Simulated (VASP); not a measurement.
# BaTaO3 in VASP: a series of runs

The runs below take BaTaO3 through single point, with PBEsol+D3(BJ).

Everything below comes from runs of VASP 6.6.1. Logs are shortened: lines on timing, memory, paths and dates and some standing lists are left out, and cuts for length are marked.

## Step 1: The cell of the first run

Symmetry: Pm-3m, No. 221, cubic system. Conventional cell: a = 4.131 Å, b = 4.131 Å, c = 4.131 Å, α = 90.00°, β = 90.00°, γ = 90.00°. Ba (site symmetry m-3m) has 12 O at 2.92 Å and 8 Ta at 3.58 Å within 3.8 Å. Ta (site symmetry m-3m) has 6 O at 2.07 Å within 2.7 Å. Within 2.7 Å of O (site symmetry 4/mmm) lie 2 Ta at 2.07 Å.

## Step 2: Single point, PBEsol+D3(BJ)

The input, INCAR:

```
PREC = Accurate
ENCUT = 600
EDIFF = 1E-6
ISMEAR = -1
SIGMA = 0.2
LREAL = False
LASPH = True
NELM = 120
ALGO = Normal
ISIF = 2
LWAVE = False
LCHARG = True
GGA = PS
IVDW = 12
LELF = True
LVHAR = True
NBANDS = 28
GGA_COMPAT = False
```

The input, KPOINTS:

```
regular mesh
0
Gamma
  6 6 6
```

The input, POSCAR:

```
BaTaO3
1.0
    4.1308460000      0.0000000000      0.0000000000
    0.0000000000      4.1308460000      0.0000000000
    0.0000000000      0.0000000000      4.1308460000
Ba Ta O
1 1 3
Direct
    0.0000000000      0.0000000000      0.0000000000
    0.5000000000      0.5000000000      0.5000000000
    0.0000000000      0.5000000000      0.5000000000
    0.5000000000      0.0000000000      0.5000000000
    0.5000000000      0.5000000000      0.0000000000
```

Potentials or basis: VASP PAW PBE potentials, release 64 (Ba_sv, Ta_pv, O).

Launch:

```
> cat potpaw_PBE.64/Ba_sv/POTCAR potpaw_PBE.64/Ta_pv/POTCAR potpaw_PBE.64/O/POTCAR > POTCAR
> mpirun -np 1 vasp_std > vasp.out
```

OUTCAR:

```text
PREC = Accurate
   ENCUT = 600
   EDIFF = 1E-6
   ISMEAR = -1
   LREAL = False
   LASPH = True
   NELM = 120
   ISIF = 2
   GGA = PS
   IVDW = 12
 IVDW          = 12

 ion  position               nearest neighbor table
   1  0.000  0.000  0.000-   3 2.92   4 2.92   5 2.92   3 2.92   4 2.92   3 2.92   5 2.92   3 2.92
                             4 2.92   5 2.92   4 2.92   5 2.92   2 3.58   2 3.58   2 3.58   2 3.58
   2  0.500  0.500  0.500-   3 2.07   4 2.07   5 2.07   5 2.07   4 2.07   3 2.07   1 3.58   1 3.58
                             1 3.58   1 3.58   1 3.58   1 3.58   1 3.58   1 3.58
   3  0.000  0.500  0.500-   2 2.07   2 2.07   1 2.92   1 2.92   1 2.92   1 2.92
   4  0.500  0.000  0.500-   2 2.07   2 2.07   1 2.92   1 2.92   1 2.92   1 2.92
   5  0.500  0.500  0.000-   2 2.07   2 2.07   1 2.92   1 2.92   1 2.92   1 2.92

  LATTYP: Found a simple cubic cell.
 ALAT       =     4.1308460000

  Lattice vectors:

 A1 = (   4.1308460000,   0.0000000000,   0.0000000000)
 A2 = (   0.0000000000,   4.1308460000,   0.0000000000)
 A3 = (   0.0000000000,   0.0000000000,   4.1308460000)

Analysis of symmetry for initial positions (statically):
=====================================================================
 Subroutine PRICEL returns:
 Original cell was already a primitive cell.

 Routine SETGRP: Setting up the symmetry group for a
 simple cubic supercell.

 Subroutine GETGRP returns: Found 48 space group operations
 (whereof 48 operations were pure point group operations)
 out of a pool of 48 trial point group operations.

The static configuration has the point symmetry O_h .

Analysis of symmetry for dynamics (positions and initial velocities):
=====================================================================
 Subroutine PRICEL returns:
 Original cell was already a primitive cell.

 Routine SETGRP: Setting up the symmetry group for a
 simple cubic supercell.

 Subroutine GETGRP returns: Found 48 space group operations
 (whereof 48 operations were pure point group operations)
 out of a pool of 48 trial point group operations.

The dynamic configuration has the point symmetry O_h .

 Subroutine INISYM returns: Found 48 space group operations
 (whereof 48 operations are pure point group operations),
 and found     1 'primitive' translations

----------------------------------------------------------------------------------------

                                     Primitive cell

  volume of cell :      70.4883

  direct lattice vectors                    reciprocal lattice vectors
     4.130846000  0.000000000  0.000000000     0.242081162  0.000000000  0.000000000
     0.000000000  4.130846000  0.000000000     0.000000000  0.242081162  0.000000000
     0.000000000  0.000000000  4.130846000     0.000000000  0.000000000  0.242081162

  length of vectors
     4.130846000  4.130846000  4.130846000     0.242081162  0.242081162  0.242081162

  position of ions in fractional coordinates (direct lattice)
     0.000000000  0.000000000  0.000000000
     0.500000000  0.500000000  0.500000000
     0.000000000  0.500000000  0.500000000
     0.500000000  0.000000000  0.500000000
     0.500000000  0.500000000  0.000000000

  ion indices of the primitive-cell ions
   primitive index   ion index
                 1           1
                 2           2
                 3           3
                 4           4
                 5           5

----------------------------------------------------------------------------------------

 KPOINTS: regular mesh

Automatic generation of k-mesh.
 Grid dimensions read from file:
 generate k-points for:    6    6    6

 Generating k-lattice:

  Cartesian coordinates                     Fractional coordinates (reciprocal lattice)
     0.040346860  0.000000000  0.000000000     0.166666667  0.000000000  0.000000000
     0.000000000  0.040346860  0.000000000     0.000000000  0.166666667  0.000000000
     0.000000000  0.000000000  0.040346860     0.000000000  0.000000000  0.166666667

  Length of vectors
     0.040346860  0.040346860  0.040346860

  Shift w.r.t. Gamma in fractional coordinates (k-lattice)
     0.000000000  0.000000000  0.000000000

 Subroutine IBZKPT returns following result:
 ===========================================

 Found     20 irreducible k-points:

 Following reciprocal coordinates:
            Coordinates               Weight
  0.000000  0.000000  0.000000      1.000000
  0.166667  0.000000  0.000000      6.000000
  0.333333  0.000000  0.000000      6.000000
  0.500000  0.000000  0.000000      3.000000
  0.166667  0.166667  0.000000     12.000000
  0.333333  0.166667  0.000000     24.000000
[... 12 lines left out ...]
  0.500000  0.500000  0.333333      6.000000
  0.500000  0.500000  0.500000      1.000000
   k-points           NKPTS =     20   k-points in BZ     NKDIM =     20   number of bands    NBANDS=     28
   number of dos      NEDOS =    301   number of ions     NIONS =      5
   total plane-waves  NPLWV =  46656
   dimension x,y,z NGX =    36 NGY =   36 NGZ =   36
   dimension x,y,z NGXF=    72 NGYF=   72 NGZF=   72
   ions per type =               1   1   3
   NGX,Y,Z   is equivalent  to a cutoff of  14.49, 14.49, 14.49 a.u.
   NGXF,Y,Z  is equivalent  to a cutoff of  28.98, 28.98, 28.98 a.u.
 SYSTEM =  unknown system
   PREC   = accura    normal or accurate (medium, high low for compatibility)
   ISTART =      0    job   : 0-new  1-cont  2-samecut
   ICHARG =      2    charge: 1-file 2-atom 10-const
   ISPIN  =      1    spin polarized calculation?
   LNONCOLLINEAR =      F non collinear calculations
   LSORBIT =      F    spin-orbit coupling
   LASPH  =      T    aspherical Exc in radial PAW
   ENCUT  =  600.0 eV  44.10 Ry    6.64 a.u.   8.25  8.25  8.25*2*pi/ulx,y,z
   NELM   =    120;   NELMIN=  2; NELMDL= -5     # of ELM steps
   EDIFF  = 0.1E-05   stopping-criterion for ELM
   LREAL  =      F    real-space projection
   EDIFFG = 0.1E-04   stopping-criterion for IOM
   NSW    =      0    number of steps for IOM
   IBRION =     -1    ionic relax: 0-MD 1-quasi-New 2-CG
   NFREE  =      0    steps in history (QN), initial steepest desc. (CG)
   ISIF   =      2    stress and relaxation
   ISYM   =      2    0-nonsym 1-usesym 2-fastsym
   POTIM  = 0.5000    time-step for ionic-motion
   TEBEG  =    0.0;   TEEND  =   0.0 temperature during run
   PSTRESS=    0.0 pullay stress
   NELECT =      39.0000    total number of electrons
   NUPDOWN=      -1.0000    fix difference up-down
   EMIN   =  10.00;   EMAX   =-10.00  energy-range for DOS
   EFERMI =   0.00;   METHOD = LEGACY
   ISMEAR =    -1;   SIGMA  =   0.20  broadening in eV -4-tet -1-fermi 0-gaus
   EFERMI_NEDOS =   21; number of points for ismear=-14 and -15
   IALGO  =     38    algorithm
   IMIX   =      4    mixing-type and parameters
     AMIX     =   0.40;   BMIX     =  1.00
     AMIX_MAG =   1.60;   BMIX_MAG =  1.00
  volume/ion in A,a.u.               =      14.10        95.14
  Fermi-wavevector in a.u.,A,eV,Ry     =   1.343973  2.539742 24.575723  1.806265
  Thomas-Fermi vector in A             =   2.472004
   LORBIT       =      0    0 simple, 1 ext, 2 COOP (PROOUT), +10 PAW based schemes
   GGA     = PS    functional components
   LHFCALC =     F    Hartree Fock is set to
   AEXX    =    0.0000 exact exchange contribution
   IVDW    =    12    specifies the selected vdW correction
   LEPSILON=     F    determine dielectric tensor
   LRPA    =     F    only Hartree local field effects (RPA)
 non-spin polarized calculation
  energy-cutoff  :      600.00
  volume of cell :       70.49
 maximum number of plane-waves:      2373
 NGX is ok and might be reduce to    36
   NGX = 17   NGY = 17   NGZ = 17

 number of electron      38.9999986 magnetization

 Free energy of the ion-electron system (eV)
  ---------------------------------------------------
  ext. energy  EPLUGINS =         0.00000000
  ---------------------------------------------------
  free energy    TOTEN  =       -45.10107139 eV

  energy without entropy =      -44.94019859  energy(sigma->0) =      -45.02063499

 E-fermi :   6.0441     XC(G=0): -11.3402

 val. band max:        6.0364911270   @ k =   0.1667   0.1667   0.1667
 cond. band min:       6.0726190987   @ k =   0.1667   0.1667   0.1667
 fundamental gap:      0.0361279717
 Fermi energy:         6.0440700762

 k-point     1 :       0.0000    0.0000    0.0000
  band No.  band energies     occupation
      1     -30.3771      2.00000
      2     -30.3771      2.00000
      3     -30.3771      2.00000
      4     -22.5540      2.00000
      5     -14.5595      2.00000
      6     -13.9628      2.00000
[... 20 lines left out ...]
     27       9.3123      0.00000
     28      11.1407      0.00000

 k-point     2 :       0.1667    0.0000    0.0000
  band No.  band energies     occupation
      1     -30.3949      2.00000
      2     -30.3765      2.00000
      3     -30.3765      2.00000
      4     -22.5333      2.00000
      5     -14.5480      2.00000
      6     -13.9561      2.00000
[... 20 lines left out ...]
     27      10.2237      0.00000
     28      10.8414      0.00000

 k-point     3 :       0.3333    0.0000    0.0000
  band No.  band energies     occupation
      1     -30.4301      2.00000
      2     -30.3752      2.00000
      3     -30.3752      2.00000
      4     -22.4913      2.00000
      5     -14.6184      2.00000
      6     -13.9424      2.00000
[... 20 lines left out ...]
     27      10.2724      0.00000
     28      11.3348      0.00000

 k-point     4 :       0.5000    0.0000    0.0000
  band No.  band energies     occupation
      1     -30.4475      2.00000
      2     -30.3745      2.00000
      3     -30.3745      2.00000
      4     -22.4702      2.00000
      5     -14.6737      2.00000
      6     -13.9356      2.00000
[... 454 lines left out ...]
     27      11.7533      0.00000
     28      13.1622      0.00000

 k-point    19 :       0.5000    0.5000    0.3333
  band No.  band energies     occupation
      1     -30.4412      2.00000
      2     -30.4412      2.00000
      3     -30.4235      2.00000
      4     -22.3887      2.00000
      5     -13.5871      2.00000
      6     -13.3816      2.00000
[... 20 lines left out ...]
     27      12.1468      0.00000
     28      13.5905      0.00000

 k-point    20 :       0.5000    0.5000    0.5000
  band No.  band energies     occupation
      1     -30.4404      2.00000
      2     -30.4404      2.00000
      3     -30.4404      2.00000
      4     -22.3771      2.00000
      5     -13.3485      2.00000
      6     -13.3485      2.00000
[... 20 lines left out ...]
     27      12.0151      0.00000
     28      13.3998      0.00000

------------------------ aborting loop because EDIFF is reached ----------------------------------------

 Edisp (eV)   -1.31250

 E8    (eV) :    -0.9300

  FORCE on cell =-STRESS in cart. coord.  units (eV):
  Direction    XX          YY          ZZ          XY          YZ          ZX
  --------------------------------------------------------------------------------------
  -------------------------------------------------------------------------------------
  Total      -4.10205    -4.10205    -4.10205    -0.00000    -0.00000    -0.00000
  in kB     -93.23825   -93.23825   -93.23825    -0.00000    -0.00000    -0.00000
  external pressure =      -93.24 kB  Pullay stress =        0.00 kB

 VOLUME and BASIS-vectors are now :
 -----------------------------------------------------------------------------
  energy-cutoff  :      600.00
  volume of cell :       70.49
      direct lattice vectors                 reciprocal lattice vectors
     4.130846000  0.000000000  0.000000000     0.242081162  0.000000000  0.000000000
     0.000000000  4.130846000  0.000000000     0.000000000  0.242081162  0.000000000
     0.000000000  0.000000000  4.130846000     0.000000000  0.000000000  0.242081162

 POSITION                                       TOTAL-FORCE (eV/Angst)
 -----------------------------------------------------------------------------------
      0.00000      0.00000      0.00000         0.000000      0.000000      0.000000
      2.06542      2.06542      2.06542         0.000000      0.000000      0.000000
      0.00000      2.06542      2.06542         0.000000      0.000000      0.000000
      2.06542      0.00000      2.06542         0.000000      0.000000      0.000000
      2.06542      2.06542      0.00000         0.000000      0.000000      0.000000
 -----------------------------------------------------------------------------------
    total drift:                                0.000000      0.000000      0.000000

  FREE ENERGIE OF THE ION-ELECTRON SYSTEM (eV)
  ---------------------------------------------------
  free  energy   TOTEN  =       -46.4135666106 eV

  energy  without entropy=      -46.2526938085  energy(sigma->0) =      -46.33313021
```

It took 39 s on 1 thread of Intel Xeon Platinum 8259CL at 2.50GHz (Skylake/Cascade Lake), shared host; peak memory 0.23 GiB.

Results:

- Free energy: -46.4136 eV
- Pressure: -9.3 GPa
- Band gap on the k mesh: zero (an odd number of electrons rules out a gap without spin polarisation)
- Dispersion energy per atom: -0.263 eV

Levels at points of the mesh, in eV from the Fermi level:
```
           k point  band 16  band 17  band 18  band 19  band 20  band 21  band 22  band 23
(0.00, 0.00, 0.00)    -4.83    -4.09    -4.09    -4.09    -1.17    -1.17    -1.17     1.09
(0.50, 0.00, 0.00)    -5.70    -5.55    -4.51    -4.51    -0.81     1.52     1.52     2.95
(0.50, 0.50, 0.00)    -5.20    -4.72    -4.72    -3.89     1.52     1.52     2.44     2.85
(0.50, 0.50, 0.50)    -6.45    -3.81    -3.81    -3.81     2.45     2.45     2.45     2.87
```

Caveat: the cell stands under tension; the PAW data sets were made with another functional, which shifts forces and pressure a little; spin-orbit coupling is left out, which moves the levels of the heavy elements; an odd number of electrons without spin polarisation forces a metal; a magnetic or distorted state may lie lower.

## Step 3: Single point, PBEsol+D3(BJ)

This run uses another cell than the first one, of 13.96 Å³/atom.

The input, INCAR:

```
PREC = Accurate
ENCUT = 600
EDIFF = 1E-6
ISMEAR = -1
SIGMA = 0.2
LREAL = F
LASPH = T
NELM = 120
ALGO = Normal
ISIF = 2
LWAVE = F
LCHARG = F
GGA = PS
IVDW = 12
NBANDS = 28
GGA_COMPAT = F
```

The input, KPOINTS:

```
Automatic mesh
0
Gamma
  6 6 6
```

Edit POSCAR of step 2 so:

```diff
@@ -4,3 +4,3 @@
     0.0000000000      4.1308460000      0.0000000000
-    0.0000000000      0.0000000000      4.1308460000
+    0.0000000000      0.0000000000      4.0895375400
 Ba Ta O
```

Potentials or basis: VASP PAW PBE potentials, release 64 (Ba_sv, Ta_pv, O).

Launch:

```
> cat potpaw_PBE.64/Ba_sv/POTCAR potpaw_PBE.64/Ta_pv/POTCAR potpaw_PBE.64/O/POTCAR > POTCAR
> mpirun -np 1 vasp_std > vasp.out
```

Wall time 71 s (1 thread of Intel Xeon Platinum 8259CL at 2.50GHz (Skylake/Cascade Lake), shared host); peak memory 0.27 GiB.

It converged, with:

```yaml
Free_energy: -46.4459 eV
Pressure: -7.7 GPa
Band_gap_on_the_k_mesh: zero (an odd number of electrons rules out a gap without spin polarisation)
Dispersion_energy_per_atom: -0.265 eV
```

Stress tensor (GPa, compression positive):
```
-8.51  0.00  0.00
 0.00 -8.51  0.00
 0.00  0.00 -5.94
```

Levels at points of the mesh, in eV from the Fermi level:
```tsv
k point	band 16	band 17	band 18	band 19	band 20	band 21	band 22	band 23
(0.00, 0.00, 0.00)	-4.85	-4.13	-4.13	-4.11	-1.21	-1.18	-1.18	1.02
(0.50, 0.00, 0.00)	-5.72	-5.61	-4.54	-4.53	-0.81	1.50	1.51	2.90
(0.50, 0.50, 0.00)	-5.21	-4.81	-4.81	-3.94	1.52	1.52	2.40	2.96
(0.00, 0.00, 0.50)	-5.72	-5.61	-4.54	-4.54	-0.82	1.63	1.63	3.04
(0.50, 0.00, 0.50)	-5.23	-4.73	-4.73	-3.92	1.51	1.63	2.51	2.86
(0.50, 0.50, 0.50)	-6.42	-3.86	-3.84	-3.84	2.42	2.48	2.48	2.86
```

Caveat: the cell stands under tension; the PAW data sets were made with another functional, which shifts forces and pressure a little; spin-orbit coupling is left out, which moves the levels of the heavy elements; an odd number of electrons without spin polarisation forces a metal; a magnetic or distorted state may lie lower.

The gap in the log of VASP goes by the Fermi energy; the results here count the filled bands.